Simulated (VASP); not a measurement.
# K3Pt2I10 (a cell with a defect) in VASP: further runs, part 3 of 3

VASP 6.6.1. Earlier steps stand in the parts before.

**4. Single point, PBEsol**

Contents of INCAR:

```
PREC = Accurate
ENCUT = 520
EDIFF = 1E-6
ISMEAR = -1
SIGMA = 0.05
LREAL = Auto
LASPH = T
NELM = 100
ALGO = Normal
ISIF = 2
LWAVE = F
LCHARG = F
GGA = PS
NELECT = 118.0
NBANDS = 72
```

Contents of KPOINTS:

```
regular mesh
0
Gamma
  2 2 1
```

Contents of POSCAR:

```
K3Pt2I10
1.0
    6.4264670000     -4.6059980000      0.0000000000
    6.4264670000      4.6059980000      0.0000000000
    0.0000000000      0.0000000000     11.5249780000
K Pt I
3 2 10
Direct
    0.0967243314      0.5477666463      0.2784126790
    0.8530751697      0.6104350296      0.7895372989
    0.4985609867      0.9468677380      0.2705081086
    0.0332111779     -0.0068669984      0.5024304602
   -0.0008877391      0.0159815691      0.0096833157
    0.7204272440      0.2600492760      0.5488600499
    0.3450229619      0.7334078462      0.4749857223
    0.7222839935      0.2885669142      0.9784487224
    0.2582863389      0.6758505671      0.0267158861
    0.2308808813      0.2106681066      0.5227602170
    0.2393651530      0.1666121904      0.0097961141
    0.8355242738      0.7551942345      0.4815714182
    0.7471392632      0.8324845021      0.0139696579
    1.0050711747      0.0453660251      0.2514451654
    0.0512655685      0.9300979085      0.7576240059
```

Potentials or basis: VASP PAW PBE potentials, release 64 (K_sv, Pt, I).

On the command line:

```sh
> cat potpaw_PBE.64/K_sv/POTCAR potpaw_PBE.64/Pt/POTCAR potpaw_PBE.64/I/POTCAR > POTCAR
> mpirun -np 1 vasp_std > vasp.out
```

OUTCAR:

```text
PREC = Accurate
   ENCUT = 520
   EDIFF = 1E-6
   ISMEAR = -1
   LREAL = Auto
   LASPH = T
   NELM = 100
   ISIF = 2
   GGA = PS
   NELECT = 118.0

 ion  position               nearest neighbor table
   1  0.097  0.548  0.278-  12 3.20   9 3.45   7 3.60
   2  0.853  0.610  0.790-  13 3.09  15 3.39
   3  0.499  0.947  0.271-   7 3.35  13 3.50  12 3.57
   4  0.033  0.993  0.502-   7 2.67  10 2.68   6 2.74  12 2.82  14 2.92  15 2.98
   5  0.999  0.016  0.010-  11 2.55   8 2.56  14 2.80   9 2.82  13 2.82  15 2.98
   6  0.720  0.260  0.549-   4 2.74
   7  0.345  0.733  0.475-   4 2.67   3 3.35   1 3.60
   8  0.722  0.289  0.978-   5 2.56
   9  0.258  0.676  0.027-   5 2.82   1 3.45
  10  0.231  0.211  0.523-   4 2.68
  11  0.239  0.167  0.010-   5 2.55
  12  0.836  0.755  0.482-   4 2.82   1 3.20   3 3.57
  13  0.747  0.832  0.014-   5 2.82   2 3.09   3 3.50
  14  0.005  0.045  0.251-   5 2.80   4 2.92
  15  0.051  0.930  0.758-   4 2.98   5 2.98   2 3.39

  LATTYP: Found a base centered orthorhombic cell.
 ALAT       =     9.2119960000
 B/A-ratio  =     1.3952387734
 C/A-ratio  =     1.2510836957

  Lattice vectors:

 A1 = (  -6.4264670000,  -4.6059980000,   0.0000000000)
 A2 = (   6.4264670000,  -4.6059980000,   0.0000000000)
 A3 = (   0.0000000000,   0.0000000000,  11.5249780000)

Analysis of symmetry for initial positions (statically):
=====================================================================
 Subroutine PRICEL returns:
 Original cell was already a primitive cell.

 Routine SETGRP: Setting up the symmetry group for a
 base centered orthorhombic supercell.

 Subroutine GETGRP returns: Found  1 space group operations
 (whereof  1 operations were pure point group operations)
 out of a pool of  8 trial point group operations.

The static configuration has the point symmetry C_1 .

Analysis of symmetry for dynamics (positions and initial velocities):
=====================================================================
 Subroutine PRICEL returns:
 Original cell was already a primitive cell.

 Routine SETGRP: Setting up the symmetry group for a
 base centered orthorhombic supercell.

 Subroutine GETGRP returns: Found  1 space group operations
 (whereof  1 operations were pure point group operations)
 out of a pool of  8 trial point group operations.

The dynamic configuration has the point symmetry C_1 .

 Subroutine INISYM returns: Found  1 space group operations
 (whereof  1 operations are pure point group operations),
 and found     1 'primitive' translations

----------------------------------------------------------------------------------------

                                     Primitive cell

  volume of cell :     682.2855

  direct lattice vectors                    reciprocal lattice vectors
     6.426467000 -4.605998000  0.000000000     0.077803247 -0.108554107  0.000000000
     6.426467000  4.605998000  0.000000000     0.077803247  0.108554107  0.000000000
[... 73 lines left out ...]
   number of dos      NEDOS =    301   number of ions     NIONS =     15
   total plane-waves  NPLWV = 324000
   dimension x,y,z NGX =    60 NGY =   60 NGZ =   90
   dimension x,y,z NGXF=   120 NGYF=  120 NGZF=  180
   ions per type =               3   2  10
   NGX,Y,Z   is equivalent  to a cutoff of  12.62, 12.62, 12.98 a.u.
   NGXF,Y,Z  is equivalent  to a cutoff of  25.23, 25.23, 25.96 a.u.
 SYSTEM =  unknown system
   PREC   = accura    normal or accurate (medium, high low for compatibility)
   ISTART =      0    job   : 0-new  1-cont  2-samecut
   ICHARG =      2    charge: 1-file 2-atom 10-const
   ISPIN  =      1    spin polarized calculation?
   LNONCOLLINEAR =      F non collinear calculations
   LSORBIT =      F    spin-orbit coupling
   LASPH  =      T    aspherical Exc in radial PAW
   ENCUT  =  520.0 eV  38.22 Ry    6.18 a.u.  14.70 14.70 21.43*2*pi/ulx,y,z
   NELM   =    100;   NELMIN=  2; NELMDL= -5     # of ELM steps
   EDIFF  = 0.1E-05   stopping-criterion for ELM
   LREAL  =      T    real-space projection
   EDIFFG = 0.1E-04   stopping-criterion for IOM
   NSW    =      0    number of steps for IOM
   IBRION =     -1    ionic relax: 0-MD 1-quasi-New 2-CG
   NFREE  =      0    steps in history (QN), initial steepest desc. (CG)
   ISIF   =      2    stress and relaxation
   ISYM   =      2    0-nonsym 1-usesym 2-fastsym
   POTIM  = 0.5000    time-step for ionic-motion
   TEBEG  =    0.0;   TEEND  =   0.0 temperature during run
   PSTRESS=    0.0 pullay stress
   NELECT =     118.0000    total number of electrons
   NUPDOWN=      -1.0000    fix difference up-down
   EMIN   =  10.00;   EMAX   =-10.00  energy-range for DOS
   EFERMI =   0.00;   METHOD = LEGACY
   ISMEAR =    -1;   SIGMA  =   0.05  broadening in eV -4-tet -1-fermi 0-gaus
   EFERMI_NEDOS =   21; number of points for ismear=-14 and -15
   IALGO  =     38    algorithm
   IMIX   =      4    mixing-type and parameters
     AMIX     =   0.40;   BMIX     =  1.00
     AMIX_MAG =   1.60;   BMIX_MAG =  1.00
  volume/ion in A,a.u.               =      45.49       306.95
  Fermi-wavevector in a.u.,A,eV,Ry     =   0.912109  1.723636 11.319272  0.831943
  Thomas-Fermi vector in A             =   2.036467
   LORBIT       =      0    0 simple, 1 ext, 2 COOP (PROOUT), +10 PAW based schemes
   GGA     = PS    functional components
   LHFCALC =     F    Hartree Fock is set to
   AEXX    =    0.0000 exact exchange contribution
   IVDW    =     0    specifies the selected vdW correction
   LEPSILON=     F    determine dielectric tensor
   LRPA    =     F    only Hartree local field effects (RPA)
 non-spin polarized calculation
  energy-cutoff  :      520.00
  volume of cell :      682.29
 maximum number of plane-waves:     18392
 NGX is ok and might be reduce to    60
   NGX = 29   NGY = 29   NGZ = 43

 number of electron     118.0000006 magnetization

 Free energy of the ion-electron system (eV)
  ---------------------------------------------------
  ext. energy  EPLUGINS =         0.00000000
  ---------------------------------------------------
  free energy    TOTEN  =       -42.54098063 eV

  energy without entropy =      -42.54044056  energy(sigma->0) =      -42.54071059

 E-fermi :   1.4203     XC(G=0):  -7.3512

 val. band max:        1.0486012742   @ k =   0.0000   0.0000   0.0000
 cond. band min:       1.7573138063   @ k =   0.5000   0.5000   0.0000
 fundamental gap:      0.7087125321
 Fermi energy:         1.4203108365

 k-point     1 :       0.0000    0.0000    0.0000
  band No.  band energies     occupation
      1     -28.6906      2.00000
      2     -28.6377      2.00000
      3     -28.6110      2.00000
      4     -12.3300      2.00000
      5     -12.3062      2.00000
      6     -12.2852      2.00000
[... 285 lines left out ...]
     70       6.3515      0.00000
     71       6.5968      0.00000
 [bands above 71 left out]

------------------------ aborting loop because EDIFF is reached ----------------------------------------

  FORCE on cell =-STRESS in cart. coord.  units (eV):
  Direction    XX          YY          ZZ          XY          YZ          ZX
  --------------------------------------------------------------------------------------
  -------------------------------------------------------------------------------------
  Total        1.5283610      4.0849097      2.6675718      0.5594613      0.6404349     -1.2364041
  in kB        3.5889746      9.5923919      6.2641272      1.3137553      1.5039018     -2.9033868
  external PRESSURE =       6.4818312 kB  Pullay stress =       0.0000000 kB

 VOLUME and BASIS-vectors are now :
 -----------------------------------------------------------------------------
  energy-cutoff  :      520.00
  volume of cell :      682.29
      direct lattice vectors                 reciprocal lattice vectors
     6.426467000 -4.605998000  0.000000000     0.077803247 -0.108554107  0.000000000
     6.426467000  4.605998000  0.000000000     0.077803247  0.108554107  0.000000000
     0.000000000  0.000000000 11.524978000     0.000000000  0.000000000  0.086768062

 POSITION                                       TOTAL-FORCE (eV/Angst)
 -----------------------------------------------------------------------------------
      4.14180      2.07750      3.20870        -0.011535     -0.241431     -0.248474
      9.40520     -1.11760      9.09940        -0.272236     -0.452902     -0.543313
      9.28900      2.06490      3.11760         0.085438      0.158103     -0.090352
      6.59577      4.42140      5.79050        -0.395956      0.192568      0.244767
      6.52347     -4.52830      0.11160        -1.974069     -1.613486     -0.165665
      6.30100     -2.12050      6.32560         0.223833     -0.549634     -0.289819
      6.93050      1.78890      5.47420        -0.477487      0.152851      0.060831
      6.49620     -1.99770     11.27660         0.519687      0.775835     -0.090599
      6.00320      1.92330      0.30790         0.343882      0.479445      0.090529
      2.83760     -0.09310      6.02480        -0.405105      0.151742     -0.174056
      2.60900     -0.33510      0.11290         0.794814      0.152807     -0.148142
     10.22270     -0.37000      5.55010         0.765967      0.234347      0.365757
     10.15140      0.39310      0.16100         0.647437      0.023788      0.633121
      0.32413      0.18560      2.89790        -0.148073      0.115726      0.476779
      6.30670      4.04790      8.73160         0.303403      0.420240     -0.121362
 -----------------------------------------------------------------------------------
    total drift:                                0.002948     -0.011607     -0.012531

  FREE ENERGIE OF THE ION-ELECTRON SYSTEM (eV)
  ---------------------------------------------------
  free  energy   TOTEN  =       -42.5409806301 eV

  energy  without entropy=      -42.5404405577  energy(sigma->0) =      -42.54071059
```

It took 4.3 min on 1 thread of Intel Xeon 6975P-C (Granite Rapids), shared host; peak memory 0.7 GiB.

Results:

```
Free energy   : -42.5410 eV
Largest force : 2.555 eV/Å
```

Forces on the atoms (eV/Å):
```
K   -0.012 -0.241 -0.248
K   -0.272 -0.453 -0.543
K    0.085  0.158 -0.090
Pt  -0.396  0.193  0.245
Pt  -1.974 -1.613 -0.166
I    0.224 -0.550 -0.290
I   -0.477  0.153  0.061
I    0.520  0.776 -0.091
I    0.344  0.479  0.091
I   -0.405  0.152 -0.174
I    0.795  0.153 -0.148
I    0.766  0.234  0.366
I    0.647  0.024  0.633
I   -0.148  0.116  0.477
I    0.303  0.420 -0.121
```

Levels at points of the mesh, in eV from the Fermi level:
```csv
k point,band 56,band 57,band 58,band 59,band 60,band 61,band 62,band 63
"(0.00, 0.00, 0.00)",-0.64,-0.54,-0.47,-0.37,0.96,1.04,1.23,2.63
"(0.50, 0.00, 0.00)",-0.73,-0.60,-0.47,-0.44,0.91,1.27,1.57,3.33
"(0.00, 0.50, 0.00)",-0.78,-0.70,-0.68,-0.44,1.15,1.21,1.56,3.22
"(0.50, 0.50, 0.00)",-0.79,-0.77,-0.64,-0.44,0.34,0.48,1.43,3.27
```

Caveat: the k points lie up to 0.55 Å⁻¹ apart; the cell carries a net charge on a neutralising background, which shifts energy and pressure; the cell is charged against a uniform background, so pressure and absolute levels hang on convention; the atoms stand as in a frame of molecular dynamics; the PAW data sets were made with another functional, which shifts forces and pressure a little; spin-orbit coupling is left out, which moves the levels of the heavy elements.
